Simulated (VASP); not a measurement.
Crystal: InPt.

```
CELL_PARAMETERS angstrom
1.58244 0.91362 4.32863
-1.58244 0.91362 4.32863
0.00000 -1.82725 4.32863
ATOMIC_POSITIONS crystal
Pt 0.00000 0.00000 0.00000
In 0.50000 0.50000 0.50000
```

The cell comes from a database or a generator and needn't be the stable form of this composition.

| Quantity | Value |
| --- | --- |
| Program | VASP 6.6.1 |
| Task | relaxation of cell and atoms |
| Functional | PBEsol |
| Potentials or basis | VASP PAW PBE potentials, release 64 (Pt, In_d) |
| Cutoff | 600 eV |
| k mesh | 8 × 8 × 8 |
| Occupations | fermi-dirac, width 0.05 eV |
| Spin | no spin polarisation |

At the start: pressure -6.6 GPa; volume 18.77 Å³/atom.

Q: How do energy, volume and symmetry change on relaxing?

A: Over 10 steps the energy falls by 21.1 meV/atom and the volume is 17.79 Å³/atom (-5.2 %); space group R-3m (No. 166, to 0.05 Å).

The path:
```tsv
step	energy change (eV)	largest force (eV/Å)	pressure (GPa)	volume (Å³)
1	0.0000	0.0000	-6.59	37.55
2	0.0438	0.0000	12.19	33.51
3	-0.0379	0.0000	-0.14	35.82
4	-0.0379	0.0000	0.00	35.79
5	-0.0403	0.0000	0.03	35.70
6	-0.0421	0.0000	0.14	35.57
7	-0.0422	0.0000	0.14	35.55
8	-0.0422	0.0000	0.13	35.55
9	-0.0421	0.0000	-0.23	35.64
10	-0.0422	0.0000	0.02	35.58
```

Final structure:
```
CELL_PARAMETERS angstrom
1.54117 0.88980 4.32410
-1.54117 0.88980 4.32410
0.00000 -1.77960 4.32410
ATOMIC_POSITIONS crystal
Pt 0.00000 0.00000 0.00000
In 0.50000 0.50000 0.50000
```

Caveat: the PAW data sets were made with another functional, which shifts forces and pressure a little.

The PBEsol cell relaxation behind this (2 atoms in its input) needed 4.7 min on one MPI rank of Intel Xeon Platinum 8559C (Emerald Rapids). The command was `mpirun -np 1 vasp_std > vasp.out`. The host was shared with other jobs.
